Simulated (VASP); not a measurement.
# SrTl (P4/mmm) in VASP: notebook

The runs below take SrTl through single point, with PBEsol.

Program: VASP 6.6.1. These are calculated values, not measurements. Logs are shortened: lines on timing, memory, paths and dates and some standing lists are left out, and cuts for length are marked.

## Step 1: The cell of the first run

The structure is tetragonal, space group P4/mmm (No. 123). Conventional cell: a = 4.234 Å, b = 4.234 Å, c = 3.830 Å, α = 90.00°, β = 90.00°, γ = 90.00°. Within 4.7 Å of Sr (site symmetry 4/mmm) lie 8 Tl at 3.55 Å and 6 Sr at 3.83 to 4.23 Å. Tl (site symmetry 4/mmm) has 8 Sr at 3.55 Å and 6 Tl at 3.83 to 4.23 Å within 4.7 Å.

## Step 2: Single point, PBEsol (strain +0.050 along x and y, -0.050 along z)

The input, INCAR:

```
SYSTEM = SrTl
ALGO = Fast ; EDIFF = 1E-7
ENCUT = 520 ; GGA = PS
ISIF = 2 ; ISMEAR = 0
LASPH = .True. ; LCHARG = .True.
LELF = .True. ; LREAL = .False.
LVHAR = .True. ; LWAVE = .False.
NBANDS = 18 ; NELM = 60
PREC = Accurate ; SIGMA = 0.15
```

The input, KPOINTS:

```
k-points
0
Gamma
  12 12 12
  0 0 0
```

The input, POSCAR:

```
SrTl
1.0
    4.2336000000      0.0000000000      0.0000000000
    0.0000000000      4.2336000000      0.0000000000
    0.0000000000      0.0000000000      3.8304000000
Sr Tl
1 1
Direct
    0.0000000000      0.0000000000      0.0000000000
    0.5000000000      0.5000000000      0.5000000000
```

Potentials or basis: VASP PAW PBE potentials, release 64 (Sr_sv, Tl_d).

On the command line:

```sh
$ cat potpaw_PBE.64/Sr_sv/POTCAR potpaw_PBE.64/Tl_d/POTCAR > POTCAR
$ mpirun -np 1 vasp_std > vasp.out
```

OUTCAR:

```text
SYSTEM = SrTl
   EDIFF = 1E-7
   ENCUT = 520
   GGA = PS
   ISIF = 2
   ISMEAR = 0
   LASPH = .True.
   LREAL = .False.
   NELM = 60
   PREC = Accurate

 ion  position               nearest neighbor table
   1  0.000  0.000  0.000-   2 3.55   2 3.55   2 3.55   2 3.55   2 3.55   2 3.55   2 3.55   2 3.55

   2  0.500  0.500  0.500-   1 3.55   1 3.55   1 3.55   1 3.55   1 3.55   1 3.55   1 3.55   1 3.55

  LATTYP: Found a simple tetragonal cell.
 ALAT       =     4.2336000000
 C/A-ratio  =     0.9047619048

  Lattice vectors:

 A1 = (   4.2336000000,   0.0000000000,   0.0000000000)
 A2 = (   0.0000000000,   4.2336000000,   0.0000000000)
 A3 = (   0.0000000000,   0.0000000000,   3.8304000000)

Analysis of symmetry for initial positions (statically):
=====================================================================
 Subroutine PRICEL returns:
 Original cell was already a primitive cell.

 Routine SETGRP: Setting up the symmetry group for a
 simple tetragonal supercell.

 Subroutine GETGRP returns: Found 16 space group operations
 (whereof 16 operations were pure point group operations)
 out of a pool of 16 trial point group operations.

The static configuration has the point symmetry D_4h.

Analysis of symmetry for dynamics (positions and initial velocities):
=====================================================================
 Subroutine PRICEL returns:
 Original cell was already a primitive cell.

 Routine SETGRP: Setting up the symmetry group for a
 simple tetragonal supercell.

 Subroutine GETGRP returns: Found 16 space group operations
 (whereof 16 operations were pure point group operations)
 out of a pool of 16 trial point group operations.

The dynamic configuration has the point symmetry D_4h.

 Subroutine INISYM returns: Found 16 space group operations
 (whereof 16 operations are pure point group operations),
 and found     1 'primitive' translations

----------------------------------------------------------------------------------------

                                     Primitive cell

  volume of cell :      68.6537

  direct lattice vectors                    reciprocal lattice vectors
     4.233600000  0.000000000  0.000000000     0.236205593  0.000000000  0.000000000
     0.000000000  4.233600000  0.000000000     0.000000000  0.236205593  0.000000000
     0.000000000  0.000000000  3.830400000     0.000000000  0.000000000  0.261069340

  length of vectors
     4.233600000  4.233600000  3.830400000     0.236205593  0.236205593  0.261069340

  position of ions in fractional coordinates (direct lattice)
     0.000000000  0.000000000  0.000000000
     0.500000000  0.500000000  0.500000000

  ion indices of the primitive-cell ions
   primitive index   ion index
                 1           1
                 2           2

----------------------------------------------------------------------------------------

 KPOINTS: k-points

Automatic generation of k-mesh.
 Grid dimensions read from file:
 generate k-points for:   12   12   12

 Generating k-lattice:

  Cartesian coordinates                     Fractional coordinates (reciprocal lattice)
     0.019683799  0.000000000  0.000000000     0.083333333  0.000000000  0.000000000
     0.000000000  0.019683799  0.000000000     0.000000000  0.083333333  0.000000000
     0.000000000  0.000000000  0.021755778     0.000000000  0.000000000  0.083333333

  Length of vectors
     0.019683799  0.019683799  0.021755778

  Shift w.r.t. Gamma in fractional coordinates (k-lattice)
     0.000000000  0.000000000  0.000000000

 Subroutine IBZKPT returns following result:
 ===========================================

 Found    196 irreducible k-points:

 Following reciprocal coordinates:
            Coordinates               Weight
  0.000000  0.000000  0.000000      1.000000
  0.083333  0.000000  0.000000      4.000000
  0.166667  0.000000  0.000000      4.000000
  0.250000  0.000000  0.000000      4.000000
  0.333333  0.000000  0.000000      4.000000
  0.416667  0.000000  0.000000      4.000000
[... 16 lines left out ...]
  0.333333  0.333333  0.000000      4.000000
  0.416667  0.333333  0.000000      8.000000
 [... further k-points ...]
   k-points           NKPTS =    196   k-points in BZ     NKDIM =    196   number of bands    NBANDS=     18
   number of dos      NEDOS =    301   number of ions     NIONS =      2
   total plane-waves  NPLWV =  28672
   dimension x,y,z NGX =    32 NGY =   32 NGZ =   28
   dimension x,y,z NGXF=    64 NGYF=   64 NGZF=   56
   ions per type =               1   1
   NGX,Y,Z   is equivalent  to a cutoff of  12.57, 12.57, 12.15 a.u.
   NGXF,Y,Z  is equivalent  to a cutoff of  25.13, 25.13, 24.30 a.u.
 SYSTEM =  SrTl
   PREC   = accura    normal or accurate (medium, high low for compatibility)
   ISTART =      0    job   : 0-new  1-cont  2-samecut
   ICHARG =      2    charge: 1-file 2-atom 10-const
   ISPIN  =      1    spin polarized calculation?
   LNONCOLLINEAR =      F non collinear calculations
   LSORBIT =      F    spin-orbit coupling
   LASPH  =      T    aspherical Exc in radial PAW
   ENCUT  =  520.0 eV  38.22 Ry    6.18 a.u.   7.87  7.87  7.12*2*pi/ulx,y,z
   NELM   =     60;   NELMIN=  2; NELMDL= -5     # of ELM steps
   EDIFF  = 0.1E-06   stopping-criterion for ELM
   LREAL  =      F    real-space projection
   EDIFFG = 0.1E-05   stopping-criterion for IOM
   NSW    =      0    number of steps for IOM
   IBRION =     -1    ionic relax: 0-MD 1-quasi-New 2-CG
   NFREE  =      0    steps in history (QN), initial steepest desc. (CG)
   ISIF   =      2    stress and relaxation
   ISYM   =      2    0-nonsym 1-usesym 2-fastsym
   POTIM  = 0.5000    time-step for ionic-motion
   TEBEG  =    0.0;   TEEND  =   0.0 temperature during run
   PSTRESS=    0.0 pullay stress
   NELECT =      23.0000    total number of electrons
   NUPDOWN=      -1.0000    fix difference up-down
   EMIN   =  10.00;   EMAX   =-10.00  energy-range for DOS
   EFERMI =   0.00;   METHOD = LEGACY
   ISMEAR =     0;   SIGMA  =   0.15  broadening in eV -4-tet -1-fermi 0-gaus
   EFERMI_NEDOS =   21; number of points for ismear=-14 and -15
   IALGO  =     68    algorithm
   IMIX   =      4    mixing-type and parameters
     AMIX     =   0.40;   BMIX     =  1.00
     AMIX_MAG =   1.60;   BMIX_MAG =  1.00
  volume/ion in A,a.u.               =      34.33       231.65
  Fermi-wavevector in a.u.,A,eV,Ry     =   1.137006  2.148630 17.589383  1.292783
  Thomas-Fermi vector in A             =   2.273711
   LORBIT       =      0    0 simple, 1 ext, 2 COOP (PROOUT), +10 PAW based schemes
   GGA     = PS    functional components
   LHFCALC =     F    Hartree Fock is set to
   AEXX    =    0.0000 exact exchange contribution
   IVDW    =     0    specifies the selected vdW correction
   LEPSILON=     F    determine dielectric tensor
   LRPA    =     F    only Hartree local field effects (RPA)
 non-spin polarized calculation
 RMM-DIIS sequential band-by-band and
 Gauss-broadening in eV      SIGMA  =   0.15
  energy-cutoff  :      520.00
  volume of cell :       68.65
 maximum number of plane-waves:      1878
 NGX is ok and might be reduce to    32
   NGX = 15   NGY = 15   NGZ = 15

 number of electron      23.0000002 magnetization

 Free energy of the ion-electron system (eV)
  ---------------------------------------------------
  ext. energy  EPLUGINS =         0.00000000
  ---------------------------------------------------
  free energy    TOTEN  =        -5.37163185 eV

  energy without entropy =       -5.35932270  energy(sigma->0) =       -5.36547727

 E-fermi :   3.9772     XC(G=0):  -9.2539

 val. band max:        3.9631076921   @ k =   0.5000   0.4167   0.3333
 cond. band min:       3.9930606159   @ k =   0.4167   0.4167   0.3333
 fundamental gap:      0.0299529238
 Fermi energy:         3.9772352626

 k-point     1 :       0.0000    0.0000    0.0000
  band No.  band energies     occupation
      1     -31.8318      2.00000
      2     -13.8101      2.00000
      3     -13.8101      2.00000
      4     -13.7534      2.00000
      5      -7.3930      2.00000
      6      -7.3371      2.00000
[... 10 lines left out ...]
     17       8.5982      0.00000
     18       9.1494      0.00000

 k-point     2 :       0.0833    0.0000    0.0000
  band No.  band energies     occupation
      1     -31.8314      2.00000
      2     -13.8204      2.00000
      3     -13.8096      2.00000
      4     -13.7530      2.00000
      5      -7.3910      2.00000
      6      -7.3311      2.00000
[... 10 lines left out ...]
     17       8.7714      0.00000
     18       9.1549      0.00000

 k-point     3 :       0.1667    0.0000    0.0000
  band No.  band energies     occupation
      1     -31.8303      2.00000
      2     -13.8482      2.00000
      3     -13.8084      2.00000
      4     -13.7517      2.00000
      5      -7.3865      2.00000
      6      -7.3139      2.00000
[... 10 lines left out ...]
     17       9.2099      0.00000
     18       9.5036      0.00000

 k-point     4 :       0.2500    0.0000    0.0000
  band No.  band energies     occupation
      1     -31.8288      2.00000
      2     -13.8858      2.00000
      3     -13.8067      2.00000
      4     -13.7499      2.00000
      5      -7.3817      2.00000
      6      -7.2891      2.00000
[... 10 lines left out ...]
     17       9.8019      0.00000
     18      10.3423      0.00000

 k-point     5 :       0.3333    0.0000    0.0000
  band No.  band energies     occupation
      1     -31.8273      2.00000
      2     -13.9230      2.00000
      3     -13.8050      2.00000
      4     -13.7482      2.00000
      5      -7.3777      2.00000
      6      -7.2823      2.00000
[... 10 lines left out ...]
     17      10.4917      0.00000
     18      10.5362      0.00000

 k-point     6 :       0.4167    0.0000    0.0000
  band No.  band energies     occupation
      1     -31.8262      2.00000
      2     -13.9499      2.00000
      3     -13.8038      2.00000
      4     -13.7468      2.00000
      5      -7.3750      2.00000
      6      -7.2832      2.00000
[... 10 lines left out ...]
     17      10.1362      0.00000
     18      11.2641      0.00000

 k-point     7 :       0.5000    0.0000    0.0000
  band No.  band energies     occupation
      1     -31.8258      2.00000
      2     -13.9596      2.00000
      3     -13.8033      2.00000
      4     -13.7464      2.00000
      5      -7.3740      2.00000
      6      -7.2835      2.00000
[... 10 lines left out ...]
     17       9.5469      0.00000
     18      11.5120      0.00000

 k-point     8 :       0.0833    0.0833    0.0000
  band No.  band energies     occupation
      1     -31.8310      2.00000
      2     -13.8215      2.00000
      3     -13.8181      2.00000
      4     -13.7525      2.00000
      5      -7.3889      2.00000
      6      -7.3254      2.00000
[... 10 lines left out ...]
     17       9.0617      0.00000
     18       9.3614      0.00000
[... 229 lines left out ...]
     17       8.5811      0.00000
     18      11.3429      0.00000

 k-point    20 :       0.3333    0.2500    0.0000
  band No.  band energies     occupation
      1     -31.8245      2.00000
      2     -13.9105      2.00000
      3     -13.8699      2.00000
      4     -13.7421      2.00000
      5      -7.3597      2.00000
      6      -7.3118      2.00000
[... 10 lines left out ...]
     17       8.9027      0.00000
     18      10.7666      0.00000

 k-point    21 :       0.4167    0.2500    0.0000
  band No.  band energies     occupation
      1     -31.8234      2.00000
      2     -13.9345      2.00000
      3     -13.8668      2.00000
      4     -13.7402      2.00000
      5      -7.3565      2.00000
      6      -7.3188      2.00000
[... 10 lines left out ...]
     17       9.2558      0.00000
     18      10.1871      0.00000

 k-point    22 :       0.5000    0.2500    0.0000
  band No.  band energies     occupation
      1     -31.8230      2.00000
      2     -13.9433      2.00000
      3     -13.8656      2.00000
      4     -13.7395      2.00000
      5      -7.3554      2.00000
      6      -7.3214      2.00000
[... 10 lines left out ...]
     17       9.3660      0.00000
     18       9.8024      0.00000

 k-point    23 :       0.3333    0.3333    0.0000
  band No.  band energies     occupation
      1     -31.8230      2.00000
      2     -13.9078      2.00000
      3     -13.8982      2.00000
      4     -13.7390      2.00000
      5      -7.3537      2.00000
      6      -7.3259      2.00000
[... 10 lines left out ...]
     17       9.0330      0.00000
     18      10.2549      0.00000

 k-point    24 :       0.4167    0.3333    0.0000
  band No.  band energies     occupation
      1     -31.8220      2.00000
      2     -13.9268      2.00000
      3     -13.8979      2.00000
      4     -13.7368      2.00000
      5      -7.3502      2.00000
      6      -7.3360      2.00000
[... 10 lines left out ...]
     17       9.3046      0.00000
     18       9.8369      0.00000

 [... further k-points ...]
[... 5 lines left out ...]
  --------------------------------------------------------------------------------------
  -------------------------------------------------------------------------------------
  Total       -0.9498246     -0.9498246      0.0341745      0.0000000      0.0000000      0.0000000
  in kB      -22.1661480    -22.1661480      0.7975347      0.0000000      0.0000000      0.0000000
  external PRESSURE =     -14.5115871 kB  Pullay stress =       0.0000000 kB

 VOLUME and BASIS-vectors are now :
 -----------------------------------------------------------------------------
  energy-cutoff  :      520.00
  volume of cell :       68.65
      direct lattice vectors                 reciprocal lattice vectors
     4.233600000  0.000000000  0.000000000     0.236205593  0.000000000  0.000000000
     0.000000000  4.233600000  0.000000000     0.000000000  0.236205593  0.000000000
     0.000000000  0.000000000  3.830400000     0.000000000  0.000000000  0.261069340

 POSITION                                       TOTAL-FORCE (eV/Angst)
 -----------------------------------------------------------------------------------
      0.00000      0.00000      0.00000         0.000000      0.000000      0.000000
      2.11680      2.11680      1.91520         0.000000      0.000000      0.000000
 -----------------------------------------------------------------------------------
    total drift:                                0.000000     -0.000000     -0.000000

  FREE ENERGIE OF THE ION-ELECTRON SYSTEM (eV)
  ---------------------------------------------------
  free  energy   TOTEN  =        -5.3716318476 eV

  energy  without entropy=       -5.3593226993  energy(sigma->0) =       -5.36547727
```

Wall time 1.7 min (1 thread of Intel Xeon 6975P-C (Granite Rapids), shared host); peak memory 0.36 GiB.

Results:

* Free energy: -5.3716 eV
* Pressure: -1.5 GPa
* Band gap on the k mesh: zero (an odd number of electrons rules out a gap without spin polarisation)

Levels at points of the mesh, in eV from the Fermi level:
| k point | band 10 | band 11 | band 12 | band 13 | band 14 | band 15 |
| --- | --- | --- | --- | --- | --- | --- |
| (0.00, 0.00, 0.00) | -7.72 | 1.16 | 1.20 | 2.29 | 2.29 | 3.92 |
| (0.50, 0.00, 0.00) | -6.47 | -2.93 | 1.15 | 1.51 | 2.53 | 5.15 |
| (0.50, 0.50, 0.00) | -6.19 | -0.95 | -0.95 | 0.58 | 4.18 | 4.18 |
| (0.00, 0.00, 0.50) | -5.96 | -2.73 | 1.32 | 1.32 | 1.84 | 4.72 |
| (0.50, 0.00, 0.50) | -5.68 | -0.90 | -0.50 | 1.11 | 3.18 | 3.63 |
| (0.50, 0.50, 0.50) | -4.66 | -1.34 | -1.27 | -1.27 | 4.16 | 4.16 |

Caveat: the cell differs from its parent crystal (strain +0.050 along x and y, -0.050 along z); the PAW data sets were made with another functional, which shifts forces and pressure a little; spin-orbit coupling is left out, which moves the levels of the heavy elements.

## Step 3: Single point, PBEsol (strain +0.050 along x and y, -0.025 along z)

The input, INCAR:

```
PREC     = Accurate       # precision mode
ENCUT    = 520            # plane-wave cutoff, eV
EDIFF    = 1E-6           # SCF threshold, eV
ISMEAR   = 0              # smearing method
SIGMA    = 0.15           # smearing width, eV
LREAL    = False          # projectors in reciprocal space
LASPH    = True           # aspherical terms in the spheres
NELM     = 80             # most SCF steps
ALGO     = Fast           # electronic algorithm
ISIF     = 2              # what is computed and relaxed
LWAVE    = False          # write WAVECAR
LCHARG   = True           # write CHGCAR
GGA      = PS             # functional
LELF     = True           # ELF
LVHAR    = True         
NBANDS   = 18             # bands
```

The input, KPOINTS:

```
regular mesh
0
Gamma
  12 12 12
```

POSCAR, as its differences from that of step 2:

```diff
@@ -4,3 +4,3 @@
     0.0000000000      4.2336000000      0.0000000000
-    0.0000000000      0.0000000000      3.8304000000
+    0.0000000000      0.0000000000      3.9312000000
 Sr Tl
```

Potentials or basis: VASP PAW PBE potentials, release 64 (Sr_sv, Tl_d).

On the command line:

```sh
$ cat potpaw_PBE.64/Sr_sv/POTCAR potpaw_PBE.64/Tl_d/POTCAR > POTCAR
$ mpirun -np 1 vasp_std > vasp.out
```

Wall time 85 s (1 thread of Intel Xeon 6975P-C (Granite Rapids), shared host); peak memory 0.37 GiB.

The run converged. Its results:

| Quantity | Value |
| --- | --- |
| Free energy | -5.3664 eV |
| Pressure | -2.0 GPa |
| Band gap on the k mesh | zero (an odd number of electrons rules out a gap without spin polarisation) |

Stress tensor (GPa, compression positive):
```
-2.48  0.00  0.00
 0.00 -2.48  0.00
 0.00  0.00 -1.06
```

Levels at points of the mesh, in eV from the Fermi level:
```tsv
k point	band 8	band 9	band 10	band 11	band 12	band 13	band 14	band 15
(0.00, 0.00, 0.00)	-11.22	-11.22	-7.64	1.21	1.22	2.35	2.35	3.51
(0.50, 0.00, 0.00)	-11.22	-11.21	-6.41	-2.88	1.26	1.56	2.25	5.00
(0.50, 0.50, 0.00)	-11.25	-11.14	-6.09	-0.91	-0.91	0.63	3.96	3.96
(0.00, 0.00, 0.50)	-11.24	-11.16	-6.05	-2.73	1.38	1.38	1.78	4.70
(0.50, 0.00, 0.50)	-11.24	-11.11	-5.73	-0.87	-0.59	1.01	3.25	3.57
(0.50, 0.50, 0.50)	-11.14	-11.10	-4.73	-1.29	-1.24	-1.24	4.02	4.02
```

Caveat: the cell differs from its parent crystal (strain +0.050 along x and y, -0.025 along z); the PAW data sets were made with another functional, which shifts forces and pressure a little; spin-orbit coupling is left out, which moves the levels of the heavy elements.

The gap in the log of VASP goes by the Fermi energy; the results here count the filled bands.